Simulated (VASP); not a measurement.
# ScCuO2 (P1) in VASP: notebook, part 2 of 2

VASP 6.6.1. Earlier steps stand in the parts before.

### 3 Single point, r2SCAN

Contents of POSCAR:

```
ScCuO2
1.0
    1.6079303947      0.9283390462      5.6768667407
   -1.6079303947      0.9283390462      5.6768667407
    0.0000000000     -1.8566780925      5.6768667407
Sc Cu O
1 1 2
Direct
    0.4935411473      0.4922444494      0.5165915753
    0.0120093298     -0.0078777251     -0.0039422397
    0.0889895903      0.1146915735      0.1158322373
    0.8780341397      0.9102544399      0.8927127007
```

Contents of INCAR.step1:

```
PREC = Accurate ; ENCUT = 520
ISMEAR = -1 ; SIGMA = 0.02
LREAL = F ; LASPH = T
NELM = 100 ; NBANDS = 25
GGA = PE ; ALGO = Normal
EDIFF = 1E-4 ; LWAVE = T
LCHARG = F
```

Contents of INCAR.step2:

```
PREC = Accurate ; ENCUT = 520
EDIFF = 1E-6 ; ISMEAR = -1
SIGMA = 0.02 ; LREAL = F
LASPH = T ; NELM = 100
ALGO = Normal ; ISIF = 2
LWAVE = F ; LCHARG = F
METAGGA = R2SCAN ; LMIXTAU = T
NBANDS = 25 ; ISTART = 1
```

Contents of KPOINTS:

```
Automatic mesh
0
Gamma
  6 6 6
```

Potentials or basis: VASP PAW PBE potentials, release 64 (Sc_sv, Cu, O).

The run is started by

```sh
> cat potpaw_PBE.64/Sc_sv/POTCAR potpaw_PBE.64/Cu/POTCAR potpaw_PBE.64/O/POTCAR > POTCAR
> cp INCAR.step1 INCAR
> mpirun -np 1 vasp_std > vasp.out
> cp INCAR.step2 INCAR
> mpirun -np 1 vasp_std > vasp.out
```

OUTCAR:

```text
PREC = Accurate
   ENCUT = 520
   EDIFF = 1E-6
   ISMEAR = -1
   LREAL = F
   LASPH = T
   NELM = 100
   ISIF = 2
   METAGGA = R2SCAN
   ISTART = 1

 ion  position               nearest neighbor table
   1  0.494  0.492  0.517-   4 2.05   3 2.10   3 2.11   4 2.14   4 2.16   3 2.17
   2  0.012  0.992  0.996-   4 1.81   3 1.81
   3  0.089  0.115  0.116-   2 1.81   1 2.10   1 2.11   1 2.17
   4  0.878  0.910  0.893-   2 1.81   1 2.05   1 2.14   1 2.16

  LATTYP: Found a trigonal (rhomboedric) cell.
 ALAT       =     5.9727773716
 COS(alpha) =     0.8550521324

  Lattice vectors:

 A1 = (   1.6079303947,   0.9283390462,   5.6768667407)
 A2 = (  -1.6079303947,   0.9283390462,   5.6768667407)
 A3 = (   0.0000000000,  -1.8566780925,   5.6768667407)

Analysis of symmetry for initial positions (statically):
=====================================================================
 Subroutine PRICEL returns:
 Original cell was already a primitive cell.

 Routine SETGRP: Setting up the symmetry group for a
 trigonal (rhombohedral) supercell.

 Subroutine GETGRP returns: Found  1 space group operations
 (whereof  1 operations were pure point group operations)
 out of a pool of 12 trial point group operations.

The static configuration has the point symmetry C_1 .

Analysis of symmetry for dynamics (positions and initial velocities):
=====================================================================
 Subroutine PRICEL returns:
 Original cell was already a primitive cell.

 Routine SETGRP: Setting up the symmetry group for a
 trigonal (rhombohedral) supercell.

 Subroutine GETGRP returns: Found  1 space group operations
 (whereof  1 operations were pure point group operations)
 out of a pool of 12 trial point group operations.

The dynamic configuration has the point symmetry C_1 .

 Subroutine INISYM returns: Found  1 space group operations
 (whereof  1 operations are pure point group operations),
 and found     1 'primitive' translations

----------------------------------------------------------------------------------------

                                     Primitive cell

  volume of cell :      50.8433

  direct lattice vectors                    reciprocal lattice vectors
     1.607930395  0.928339046  5.676866741     0.310958734  0.179532109  0.058717837
    -1.607930395  0.928339046  5.676866741    -0.310958734  0.179532109  0.058717837
     0.000000000 -1.856678092  5.676866741     0.000000000 -0.359064218  0.058717837

  length of vectors
     5.972777372  5.972777372  5.972777372     0.363833611  0.363833611  0.363833611

  position of ions in fractional coordinates (direct lattice)
     0.493541147  0.492244449  0.516591575
     0.012009330  0.992122275  0.996057760
     0.088989590  0.114691573  0.115832237
     0.878034140  0.910254440  0.892712701

  ion indices of the primitive-cell ions
   primitive index   ion index
                 1           1
                 2           2
                 3           3
                 4           4

----------------------------------------------------------------------------------------

 KPOINTS: Automatic mesh

Automatic generation of k-mesh.
 Grid dimensions read from file:
 generate k-points for:    6    6    6

 Generating k-lattice:

  Cartesian coordinates                     Fractional coordinates (reciprocal lattice)
     0.051826456  0.029922018  0.009786306     0.166666667  0.000000000  0.000000000
    -0.051826456  0.029922018  0.009786306     0.000000000  0.166666667  0.000000000
     0.000000000 -0.059844036  0.009786306    -0.000000000 -0.000000000  0.166666667

  Length of vectors
     0.060638935  0.060638935  0.060638935

  Shift w.r.t. Gamma in fractional coordinates (k-lattice)
     0.000000000  0.000000000  0.000000000

 Subroutine IBZKPT returns following result:
 ===========================================

 Found    112 irreducible k-points:

 Following reciprocal coordinates:
            Coordinates               Weight
  0.000000  0.000000  0.000000      1.000000
  0.166667 -0.000000  0.000000      2.000000
 -0.000000  0.166667  0.000000      2.000000
  0.000000  0.000000  0.166667      2.000000
  0.333333  0.000000  0.000000      2.000000
  0.000000  0.333333  0.000000      2.000000
[... 16 lines left out ...]
 -0.166667  0.500000 -0.000000      2.000000
  0.166667  0.000000  0.500000      2.000000
 [... further k-points ...]
   k-points           NKPTS =    112   k-points in BZ     NKDIM =    112   number of bands    NBANDS=     25
   number of dos      NEDOS =    301   number of ions     NIONS =      4
   total plane-waves  NPLWV = 110592
   dimension x,y,z NGX =    48 NGY =   48 NGZ =   48
   dimension x,y,z NGXF=    96 NGYF=   96 NGZF=   96
   ions per type =               1   1   2
   NGX,Y,Z   is equivalent  to a cutoff of  13.36, 13.36, 13.36 a.u.
   NGXF,Y,Z  is equivalent  to a cutoff of  26.72, 26.72, 26.72 a.u.
 SYSTEM =  unknown system
   PREC   = accura    normal or accurate (medium, high low for compatibility)
   ISTART =      1    job   : 0-new  1-cont  2-samecut
   ICHARG =      0    charge: 1-file 2-atom 10-const
   ISPIN  =      1    spin polarized calculation?
   LNONCOLLINEAR =      F non collinear calculations
   LSORBIT =      F    spin-orbit coupling
   LASPH  =      T    aspherical Exc in radial PAW
   ENCUT  =  520.0 eV  38.22 Ry    6.18 a.u.  11.11 11.11 11.11*2*pi/ulx,y,z
   NELM   =    100;   NELMIN=  2; NELMDL=  0     # of ELM steps
   EDIFF  = 0.1E-05   stopping-criterion for ELM
   LREAL  =      F    real-space projection
   EDIFFG = 0.1E-04   stopping-criterion for IOM
   NSW    =      0    number of steps for IOM
   IBRION =     -1    ionic relax: 0-MD 1-quasi-New 2-CG
   NFREE  =      0    steps in history (QN), initial steepest desc. (CG)
   ISIF   =      2    stress and relaxation
   ISYM   =      2    0-nonsym 1-usesym 2-fastsym
   POTIM  = 0.5000    time-step for ionic-motion
   TEBEG  =    0.0;   TEEND  =   0.0 temperature during run
   PSTRESS=    0.0 pullay stress
   NELECT =      34.0000    total number of electrons
   NUPDOWN=      -1.0000    fix difference up-down
   EMIN   =  10.00;   EMAX   =-10.00  energy-range for DOS
   EFERMI =   0.00;   METHOD = LEGACY
   ISMEAR =    -1;   SIGMA  =   0.02  broadening in eV -4-tet -1-fermi 0-gaus
   EFERMI_NEDOS =   21; number of points for ismear=-14 and -15
   IALGO  =     38    algorithm
   IMIX   =      4    mixing-type and parameters
     AMIX     =   0.40;   BMIX     =  1.00
     AMIX_MAG =   1.60;   BMIX_MAG =  1.00
  volume/ion in A,a.u.               =      12.71        85.78
  Fermi-wavevector in a.u.,A,eV,Ry     =   1.431605  2.705341 27.885043  2.049493
  Thomas-Fermi vector in A             =   2.551323
   LORBIT       =      0    0 simple, 1 ext, 2 COOP (PROOUT), +10 PAW based schemes
   METAGGA = R2SCAN    functional components
   LHFCALC =     F    Hartree Fock is set to
   AEXX    =    0.0000 exact exchange contribution
   IVDW    =     0    specifies the selected vdW correction
   LEPSILON=     F    determine dielectric tensor
   LRPA    =     F    only Hartree local field effects (RPA)
 non-spin polarized calculation
  energy-cutoff  :      520.00
  volume of cell :       50.84
 maximum number of plane-waves:      1388
 NGX is ok and might be reduce to    48
   NGX = 23   NGY = 23   NGZ = 23

 number of electron      33.9999997 magnetization

 Free energy of the ion-electron system (eV)
  ---------------------------------------------------
  ext. energy  EPLUGINS =         0.00000000
  ---------------------------------------------------
  free energy    TOTEN  =       -44.49666788 eV

  energy without entropy =      -44.49666788  energy(sigma->0) =      -44.49666788

 E-fermi :   4.2434     XC(G=0): -11.3808

 val. band max:        3.6761155807   @ k =   0.0000   0.0000   0.5000
 cond. band min:       6.1393835317   @ k =   0.0000   0.5000   0.0000
 fundamental gap:      2.4632679510
 Fermi energy:         4.2433694549

 k-point     1 :       0.0000    0.0000    0.0000
  band No.  band energies     occupation
      1     -47.1238      2.00000
      2     -24.9704      2.00000
      3     -24.5944      2.00000
      4     -24.5901      2.00000
      5     -16.2403      2.00000
      6     -14.9558      2.00000
[... 661 lines left out ...]
     24      11.5498      0.00000
     25      13.5777      0.00000

 [... further k-points ...]

------------------------ aborting loop because EDIFF is reached ----------------------------------------

  FORCE on cell =-STRESS in cart. coord.  units (eV):
  Direction    XX          YY          ZZ          XY          YZ          ZX
  --------------------------------------------------------------------------------------
  -------------------------------------------------------------------------------------
  Total        0.3872331      0.1905668      0.9656736     -0.0892162     -0.2947977      0.1720479
  in kB       12.2025126      6.0051517     30.4303628     -2.8113868     -9.2896831      5.4215829
  external PRESSURE =      16.2126757 kB  Pullay stress =       0.0000000 kB

 VOLUME and BASIS-vectors are now :
 -----------------------------------------------------------------------------
  energy-cutoff  :      520.00
  volume of cell :       50.84
      direct lattice vectors                 reciprocal lattice vectors
     1.607930395  0.928339046  5.676866741     0.310958734  0.179532109  0.058717837
    -1.607930395  0.928339046  5.676866741    -0.310958734  0.179532109  0.058717837
     0.000000000 -1.856678092  5.676866741     0.000000000 -0.359064218  0.058717837

 POSITION                                       TOTAL-FORCE (eV/Angst)
 -----------------------------------------------------------------------------------
      0.00208     -0.04400      8.52879        -0.411383      0.259459     -0.226784
     -1.57595     -0.91718     11.35481        -0.194591     -0.059250      0.061466
     -0.04133     -0.02598      1.81383         0.219062      0.043509      0.315166
     -0.05181      0.00266     15.21969         0.386912     -0.243718     -0.149848
 -----------------------------------------------------------------------------------
    total drift:                                0.000120      0.000011      0.000378

  FREE ENERGIE OF THE ION-ELECTRON SYSTEM (eV)
  ---------------------------------------------------
  free  energy   TOTEN  =       -44.4966678843 eV

  energy  without entropy=      -44.4966678843  energy(sigma->0) =      -44.49666788
```

It took 13 min on 1 thread of Intel Xeon Platinum 8559C (Emerald Rapids), shared host; peak memory 0.44 GiB.

Results:

| Quantity | Value |
| --- | --- |
| Free energy | -44.4967 eV |
| Pressure | 1.6 GPa |
| Largest force | 0.537 eV/Å |
| Band gap on the k mesh | 2.46 eV, indirect (least direct gap 2.47 eV) |

Forces in eV/Å, atoms in the order of the input:
```
Sc  -0.411  0.259 -0.227
Cu  -0.195 -0.059  0.061
O    0.219  0.044  0.315
O    0.387 -0.244 -0.150
```

Stress tensor (GPa, compression positive):
```
 1.22 -0.28  0.54
-0.28  0.60 -0.93
 0.54 -0.93  3.04
```

Caveat: the PAW data sets were made with another functional, which shifts forces and pressure a little.

### 4 Single point, r2SCAN

Contents of POSCAR:

```
ScCuO2
1.0
    1.6079303947      0.9283390462      5.6768667407
   -1.6079303947      0.9283390462      5.6768667407
    0.0000000000     -1.8566780925      5.6768667407
Sc Cu O
1 1 2
Direct
    0.4906694345      0.4881419619      0.5250241505
    0.0146690082     -0.0099794468     -0.0035431543
    0.0825562648      0.1165925640      0.1217021059
    0.8753963251      0.9121186858      0.8951169225
```

Contents of INCAR.step1:

```
SYSTEM = ScCuO2
PREC = Accurate
ENCUT = 520
ISMEAR = -1
SIGMA = 0.02
LREAL = .False.
LASPH = .True.
NELM = 100
NBANDS = 25
GGA = PE
ALGO = Normal
EDIFF = 1E-4
LWAVE = .True.
LCHARG = .False.
```

Contents of INCAR.step2:

```
SYSTEM = ScCuO2
PREC = Accurate
ENCUT = 520
EDIFF = 1E-6
ISMEAR = -1
SIGMA = 0.02
LREAL = .False.
LASPH = .True.
NELM = 100
ALGO = Normal
ISIF = 2
LWAVE = .False.
LCHARG = .False.
METAGGA = R2SCAN
LMIXTAU = .True.
NBANDS = 25
ISTART = 1
```

Contents of KPOINTS:

```
regular mesh
0
Gamma
  6 6 6
  0 0 0
```

The run is started by

```sh
> cat potpaw_PBE.64/Sc_sv/POTCAR potpaw_PBE.64/Cu/POTCAR potpaw_PBE.64/O/POTCAR > POTCAR
> cp INCAR.step1 INCAR
> mpirun -np 1 vasp_std > vasp.out
> cp INCAR.step2 INCAR
> mpirun -np 1 vasp_std > vasp.out
```

It took 12 min on 1 thread of Intel Xeon Platinum 8559C (Emerald Rapids), shared host; peak memory 0.44 GiB.

Results (log left out):

```
Free energy            : -44.4809 eV
Pressure               : 1.7 GPa
Largest force          : 0.675 eV/Å
Band gap on the k mesh : 2.47 eV, indirect (the least direct gap lies 4.5 meV higher)
```

Forces on the atoms (eV/Å):
```
Sc  -0.522  0.345 -0.254
Cu  -0.239 -0.086  0.166
O    0.307  0.064  0.266
O    0.453 -0.322 -0.178
```

Stress tensor (GPa, compression positive):
```
 1.41 -0.31  0.53
-0.31  0.59 -1.23
 0.53 -1.23  3.17
```

Levels at points of the mesh, in eV from the valence-band top:
```tsv
k point	band 14	band 15	band 16	band 17	band 18	band 19	band 20	band 21
(0.00, 0.00, 0.00)	-1.40	-1.39	-1.01	-0.98	2.87	3.71	3.77	4.60
(0.50, 0.00, 0.00)	-0.97	-0.68	-0.63	-0.01	2.50	4.04	4.86	5.18
(0.00, 0.50, 0.00)	-0.97	-0.68	-0.62	0.00	2.47	4.02	4.88	5.18
(0.00, 0.00, 0.50)	-0.97	-0.71	-0.64	0.00	2.57	4.06	4.86	5.18
(0.50, 0.50, 0.00)	-1.04	-0.97	-0.84	-0.12	3.42	3.79	4.46	4.87
(0.50, 0.00, 0.50)	-1.06	-0.97	-0.84	-0.13	3.34	3.80	4.44	4.89
(0.00, 0.50, 0.50)	-1.03	-0.97	-0.85	-0.13	3.36	3.80	4.44	4.88
(0.50, 0.50, 0.50)	-1.40	-1.40	-0.41	-0.38	3.66	3.75	4.20	4.36
```

Caveat: the PAW data sets were made with another functional, which shifts forces and pressure a little. A k mesh can miss the band edges.
